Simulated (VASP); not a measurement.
**SrVO3 with SCAN: from relaxation to properties**

Wanted: the relaxed cell of SrVO3 and its properties. The steps: magnetic order: ferromagnetic, magnetic order: antiferromagnetic, q = (0, 0, 1/2), magnetic order: antiferromagnetic, q = (1/2, 1/2, 1/2), magnetic order: antiferromagnetic, q = (1/2, 1/2, 0), the orders side by side, full relaxation (SCAN), single point with fields (SCAN), bands along the symmetry lines (SCAN) and total and projected DOS (SCAN). Left out of this account: 1 further run (phonons: its modes failed a check). The start is a cell from a database of measured crystal structures.

Program: VASP 6.6.1. Level of theory: SCAN, spin-polarised from a ferromagnetic start (one magnetic atom a cell); plane waves and PAW (Sr_sv, V_sv, O), in the first sound run; inputs show where later runs differ. Results are calculated unless marked as measured.

## 1. Set-up

It takes space group Pm-3m (No. 221, cubic). The conventional cell has a = 3.841 Å, b = 3.841 Å, c = 3.841 Å, α = 90.00°, β = 90.00°, γ = 90.00°. Nearest to Sr lie 12 O at 2.72 Å. V has 6 O at 1.92 Å nearest. Nearest to O lie 2 V at 1.92 Å and 4 Sr at 2.72 Å. Farther neighbours and most contacts between anions are not listed.

## 2. Magnetic order: ferromagnetic

The properties of a magnet depend on its order, so a few collinear patterns are compared first on the cell as listed, beginning with all moments parallel. SCAN adds the kinetic-energy density; it is numerically more delicate than r2SCAN.

Contents of INCAR:

```
SYSTEM = SrVO3
PREC = Accurate
ENCUT = 520
EDIFF = 1E-06
NELM = 100
ISMEAR = 0
SIGMA = 0.05
LREAL = .FALSE.
ALGO = Normal
METAGGA = SCAN
LASPH = .TRUE.
NBANDS = 31
ISPIN = 2
MAGMOM = 0 2 0 0 0
LMAXMIX = 4
LORBIT = 11
LWAVE = .FALSE.
LCHARG = .FALSE.
KPAR = 8
ISIF = 2
```

Contents of POSCAR:

```
SrVO3
1.0
    3.8409000000      0.0000000000      0.0000000000
    0.0000000000      3.8409000000      0.0000000000
    0.0000000000      0.0000000000      3.8409000000
Sr V O
1 1 3
Direct
    0.5000000000      0.5000000000      0.5000000000
    0.0000000000      0.0000000000      0.0000000000
    0.5000000000      0.0000000000      0.0000000000
    0.0000000000      0.5000000000      0.0000000000
    0.0000000000      0.0000000000      0.5000000000
```

Contents of KPOINTS:

```
Automatic mesh
0
Gamma
6 6 6
0 0 0
```

PAW data sets: Sr_sv, V_sv and O (PBE family, release 64).

On the command line:

```console
$ mpirun -np 8 vasp_std
```

The log of the run:

```text
[banner, memory and clock lines left out]
running    8 mpi-ranks, on    1 nodes
 distrk:  each k-point on    1 cores,    8 groups
 distr:  one band on    1 cores,    1 groups

 POSCAR found type information on POSCAR SrV O
 POSCAR found :  3 types and       5 ions
|                                                                             |
|           W    W    AA    RRRRR   N    N  II  N    N   GGGG   !!!           |
|           W    W   A  A   R    R  NN   N  II  NN   N  G    G  !!!           |
|           W    W  A    A  R    R  N N  N  II  N N  N  G       !!!           |
|           W WW W  AAAAAA  RRRRR   N  N N  II  N  N N  G  GGG   !            |
|           WW  WW  A    A  R   R   N   NN  II  N   NN  G    G                |
|           W    W  A    A  R    R  N    N  II  N    N   GGGG   !!!           |
|                                                                             |
|     For optimal performance we recommend to set                             |
|       NCORE = 2 up to number-of-cores-per-socket                            |
|     NCORE specifies how many cores store one orbital (NPAR=cpu/NCORE).      |
|     This setting can greatly improve the performance of VASP for DFT.       |
|     The default, NCORE=1 might be grossly inefficient on modern             |
|     multi-core architectures or massively parallel machines. Do your        |
|     Unfortunately you need to use the default for GW and RPA                |
|     calculations (for HF NCORE is supported but not extensively tested      |
|     yet).                                                                   |
|                                                                             |

|                                                                             |
|               ----> ADVICE to this user running VASP <----                  |
|                                                                             |
|     You enforced a specific xc type in the INCAR file but a different       |
|     [... a line on the potential file left out ...]
|     I HOPE YOU KNOW WHAT YOU ARE DOING!                                     |
|                                                                             |

 LDA part: xc-table for (None), standard interpolation
 POSCAR, INCAR and KPOINTS ok, starting setup
 FFT: planning ... GRIDC
 FFT: planning ... GRID_SOFT
 FFT: planning ... GRID
 WAVECAR not read
 entering main loop
       N       E                     dE             d eps       ncg     rms          rms(c)
DAV:   1     0.341105279255E+03    0.34111E+03   -0.21576E+04  2480   0.139E+03
DAV:   2    -0.722587845139E+02   -0.41336E+03   -0.39854E+03  2994   0.409E+02
DAV:   3    -0.962799298286E+02   -0.24021E+02   -0.23758E+02  3495   0.100E+02
DAV:   4    -0.969777762954E+02   -0.69785E+00   -0.68742E+00  3472   0.118E+01
DAV:   5    -0.969864523221E+02   -0.86760E-02   -0.86752E-02  3011   0.118E+00    0.416E+01
DAV:   6    -0.738553429217E+02    0.23131E+02   -0.40882E+01  2811   0.622E+01    0.157E+01
DAV:   7    -0.741083186539E+02   -0.25298E+00   -0.10986E+01  2776   0.304E+01    0.149E+01
DAV:   8    -0.737466656880E+02    0.36165E+00   -0.14470E+00  2780   0.111E+01    0.334E+00
DAV:   9    -0.737462950401E+02    0.37065E-03   -0.15737E-01  2767   0.342E+00    0.115E+00
DAV:  10    -0.737519474825E+02   -0.56524E-02   -0.14000E-02  2821   0.842E-01    0.652E-01
DAV:  11    -0.737516514117E+02    0.29607E-03   -0.70441E-04  2837   0.211E-01    0.421E-01
DAV:  12    -0.737517502865E+02   -0.98875E-04   -0.13884E-03  2684   0.262E-01    0.202E-01
DAV:  13    -0.737518229066E+02   -0.72620E-04   -0.28911E-04  2928   0.148E-01    0.152E-01
DAV:  14    -0.737520542658E+02   -0.23136E-03   -0.22488E-04  2926   0.115E-01    0.675E-02
DAV:  15    -0.737520850763E+02   -0.30810E-04   -0.91505E-05  3149   0.834E-02    0.463E-02
DAV:  16    -0.737520862320E+02   -0.11558E-05   -0.13136E-05  2796   0.332E-02    0.170E-02
DAV:  17    -0.737520557864E+02    0.30446E-04   -0.43161E-06  2447   0.196E-02    0.333E-03
DAV:  18    -0.737520486257E+02    0.71607E-05   -0.38912E-07  1324   0.492E-03    0.257E-03
DAV:  19    -0.737520516991E+02   -0.30734E-05   -0.78179E-08  1345   0.221E-03    0.143E-03
DAV:  20    -0.737520522861E+02   -0.58696E-06   -0.21421E-08  1331   0.127E-03
   1 F= -.73752052E+02 E0= -.73750534E+02  d E =-.303729E-02  mag=     0.5000
```

Wall time 54 s (8 MPI ranks of Intel Xeon Platinum 8488C (Sapphire Rapids), shared host); peak memory 1.9 GiB.

Lines that name or quote the potential files are left out of all logs, and their timing lines are given in words.

OUTCAR, selected parts (step 2):

```text
ion  position               nearest neighbor table
   1  0.500  0.500  0.500-   3 2.72   4 2.72   5 2.72   3 2.72   4 2.72   3 2.72   5 2.72   3 2.72
                             4 2.72   5 2.72   4 2.72   5 2.72   2 3.33   2 3.33   2 3.33   2 3.33
   2  0.000  0.000  0.000-   3 1.92   4 1.92   5 1.92   5 1.92   4 1.92   3 1.92   1 3.33   1 3.33
                             1 3.33   1 3.33   1 3.33   1 3.33   1 3.33   1 3.33
   3  0.500  0.000  0.000-   2 1.92   2 1.92   1 2.72   1 2.72   1 2.72   1 2.72
   4  0.000  0.500  0.000-   2 1.92   2 1.92   1 2.72   1 2.72   1 2.72   1 2.72
   5  0.000  0.000  0.500-   2 1.92   2 1.92   1 2.72   1 2.72   1 2.72   1 2.72

  LATTYP: Found a simple cubic cell.
 ALAT       =     3.8409000000

 Subroutine GETGRP returns: Found 48 space group operations
 (whereof 48 operations were pure point group operations)

The static configuration has the point symmetry O_h .

 Found     20 irreducible k-points:

   k-points           NKPTS =     20   k-points in BZ     NKDIM =     20   number of bands    NBANDS=     31

   dimension x,y,z NGX =    30 NGY =   30 NGZ =   30
   dimension x,y,z NGXF=    60 NGYF=   60 NGZF=   60

   ENCUT  =  520.0 eV  38.22 Ry    6.18 a.u.   7.14  7.14  7.14*2*pi/ulx,y,z

   NELECT =      41.0000    total number of electrons

 k-points in reciprocal lattice and weights: Automatic mesh
   0.00000000  0.00000000  0.00000000       0.005
   0.16666667  0.00000000  0.00000000       0.028
   0.33333333  0.00000000  0.00000000       0.028
   0.50000000  0.00000000  0.00000000       0.014
   0.16666667  0.16666667  0.00000000       0.056
   0.33333333  0.16666667  0.00000000       0.111
   0.50000000  0.16666667  0.00000000       0.056
   0.33333333  0.33333333  0.00000000       0.056
   0.50000000  0.33333333  0.00000000       0.056
[...]
0.50000000  0.50000000  0.33333333       0.028
   0.50000000  0.50000000  0.50000000       0.005

 average (electrostatic) potential at core
       1 -38.8949       2 -81.1932       3 -73.4308       4 -73.4308       5 -73.4308

 E-fermi :   6.2875

 spin component 1
 k-point     1 :       0.0000    0.0000    0.0000
  band No.  band energies     occupation
    ...
     19       3.5418      1.00000
     20       3.5420      1.00000
     21       4.9082      1.00000
     22       4.9083      1.00000
     23       4.9096      1.00000
     24       7.4025      0.00000
     25       7.4067      0.00000
     26      10.0890      0.00000
     27      10.0890      0.00000
     28      11.5366      0.00000
    ...

 k-point     2 :       0.1667    0.0000    0.0000
  band No.  band energies     occupation
    ...
     19       3.3425      1.00000
     20       3.3426      1.00000
     21       4.9338      1.00000
     22       5.5635      1.00000
     23       5.5647      1.00000
     24       7.4088      0.00000
     25       8.2473      0.00000
     26      10.5700      0.00000
     27      10.5881      0.00000
     28      12.1888      0.00000
    ...

 k-point     3 :       0.3333    0.0000    0.0000
  band No.  band energies     occupation
    ...
     17       1.7453      1.00000
     18       2.0276      1.00000
     19       3.1541      1.00000
     20       3.1543      1.00000
     21       4.9859      1.00000
     22       6.4834      0.00000
     23       6.4847      0.00000
     24       7.4162      0.00000
     25       9.3857      0.00000
     26      11.5954      0.00000
    ...

 k-point     4 :       0.5000    0.0000    0.0000
  band No.  band energies     occupation
    ...
     17       1.3750      1.00000
     18       1.8411      1.00000
     19       3.0835      1.00000
     20       3.0837      1.00000
     21       5.0124      1.00000
     22       6.8736      0.00000
     23       6.8749      0.00000
     24       7.4191      0.00000
     25       9.8304      0.00000
     26      12.1194      0.00000
    ...

 k-point     5 :       0.1667    0.1667    0.0000
  band No.  band energies     occupation
    ...
     19       3.0143      1.00000
     20       3.0405      1.00000
     21       5.5143      1.00000
     22       5.6255      1.00000
     23       5.8361      1.00000
     24       7.8179      0.00000
     25       8.7155      0.00000
     26      10.9685      0.00000
     27      11.0529      0.00000
     28      12.5609      0.00000
    ...

 k-point     6 :       0.3333    0.1667    0.0000
  band No.  band energies     occupation
    ...
     17       1.9752      1.00000
     18       2.6126      1.00000
     19       2.7212      1.00000
     20       2.8846      1.00000
     21       5.5847      1.00000
     22       6.4791      0.00000
     23       6.5211      0.00000
     24       7.9404      0.00000
     25       9.7973      0.00000
     26      11.8393      0.00000
    ...

  Total       -0.4812750     -0.4812750     -0.4812750      0.0000000      0.0000000     -0.0000000
  in kB      -13.6083322    -13.6083322    -13.6083322      0.0000000      0.0000000     -0.0000000
  external PRESSURE =     -13.6083322 kB  Pullay stress =       0.0000000 kB

  energy-cutoff  :      520.00
  volume of cell :       56.66
      direct lattice vectors                 reciprocal lattice vectors
     3.840900000  0.000000000  0.000000000     0.260355646  0.000000000  0.000000000
     0.000000000  3.840900000  0.000000000     0.000000000  0.260355646  0.000000000
     0.000000000  0.000000000  3.840900000     0.000000000  0.000000000  0.260355646

 POSITION                                       TOTAL-FORCE (eV/Angst)
 -----------------------------------------------------------------------------------
      1.92045      1.92045      1.92045         0.000000      0.000000      0.000000
      0.00000      0.00000      0.00000         0.000000      0.000000      0.000000
      1.92045      0.00000      0.00000         0.000000      0.000000      0.000000
      0.00000      1.92045      0.00000         0.000000      0.000000      0.000000
      0.00000      0.00000      1.92045         0.000000      0.000000      0.000000
 -----------------------------------------------------------------------------------
    total drift:                                0.000000     -0.000000      0.000000

  FREE ENERGIE OF THE ION-ELECTRON SYSTEM (eV)
  ---------------------------------------------------
  free  energy   TOTEN  =       -73.7520522861 eV

  energy  without entropy=      -73.7490149942  energy(sigma->0) =      -73.75053364

 total charge
# of ion       s       p       d       tot
------------------------------------------
    1        1.998   5.842   0.201   8.042
    2        2.277   6.342   2.889  11.508
    3        1.573   3.516   0.000   5.089
    4        1.573   3.516   0.000   5.089
    5        1.573   3.516   0.000   5.089
--------------------------------------------------
tot          8.996  22.732   3.090  34.818

 magnetization (x)
# of ion       s       p       d       tot
------------------------------------------
    1       -0.000  -0.000   0.001   0.001
    2        0.006   0.007   0.505   0.518
    3       -0.000  -0.016   0.000  -0.016
    4       -0.000  -0.016   0.000  -0.016
    5       -0.000  -0.016   0.000  -0.016
--------------------------------------------------
tot          0.004  -0.040   0.506   0.471

[... 6 further parts left out ...]
```

The k-mesh is coarse for a metal. The PAW data sets were made with PBE, which is usual practice but a small mismatch for other functionals. Oxides and halides of V are often magnetic insulators, and a metal at this level, without U or exact exchange, may be an artefact.

Numbers from this step:

```yaml
scf_cycles: 20
electrons: 41
bands: 31
irreducible_k_points: 20
symmetry_operations: 48
free_energy_toten: -73.7521 eV
energy_at_zero_smearing: -73.7505 eV
fermi_energy: 6.287 eV
pressure: -1.361 GPa
moment_of_the_cell_from_the_last_line_of_the_log: 0.5 μB
metallic: yes
```

Spin moment in the PAW sphere by atom:

```csv
atom,spin moment in the PAW sphere (μB)
Sr1,0.001
V2,0.518
O3,-0.016
O4,-0.016
O5,-0.016
```

The run ends ferromagnetic with a largest moment of 0.52 μB, and the mesh shows no gap.

(Part 1 of 6 ends here.)

[Lines on the potential files, build, host, timing and source positions are cut from VASP's logs without a mark.]

[Logs are printed without paths, hosts, clocks, repeated set-up lines and the standing remarks that a program may print on its own settings, such as how far it seeks lower states.]

[Hosts, paths, dates, database ids (printed as entryN), source tags and the programs' standing remarks are cut or masked in the printed files.]

[A measured line is paired with the nearest computed mode of its activity, which favours agreement.]

[In band tables of VASP the shares of atoms and orbitals are scaled to a sum of 1 inside the atoms' spheres.]
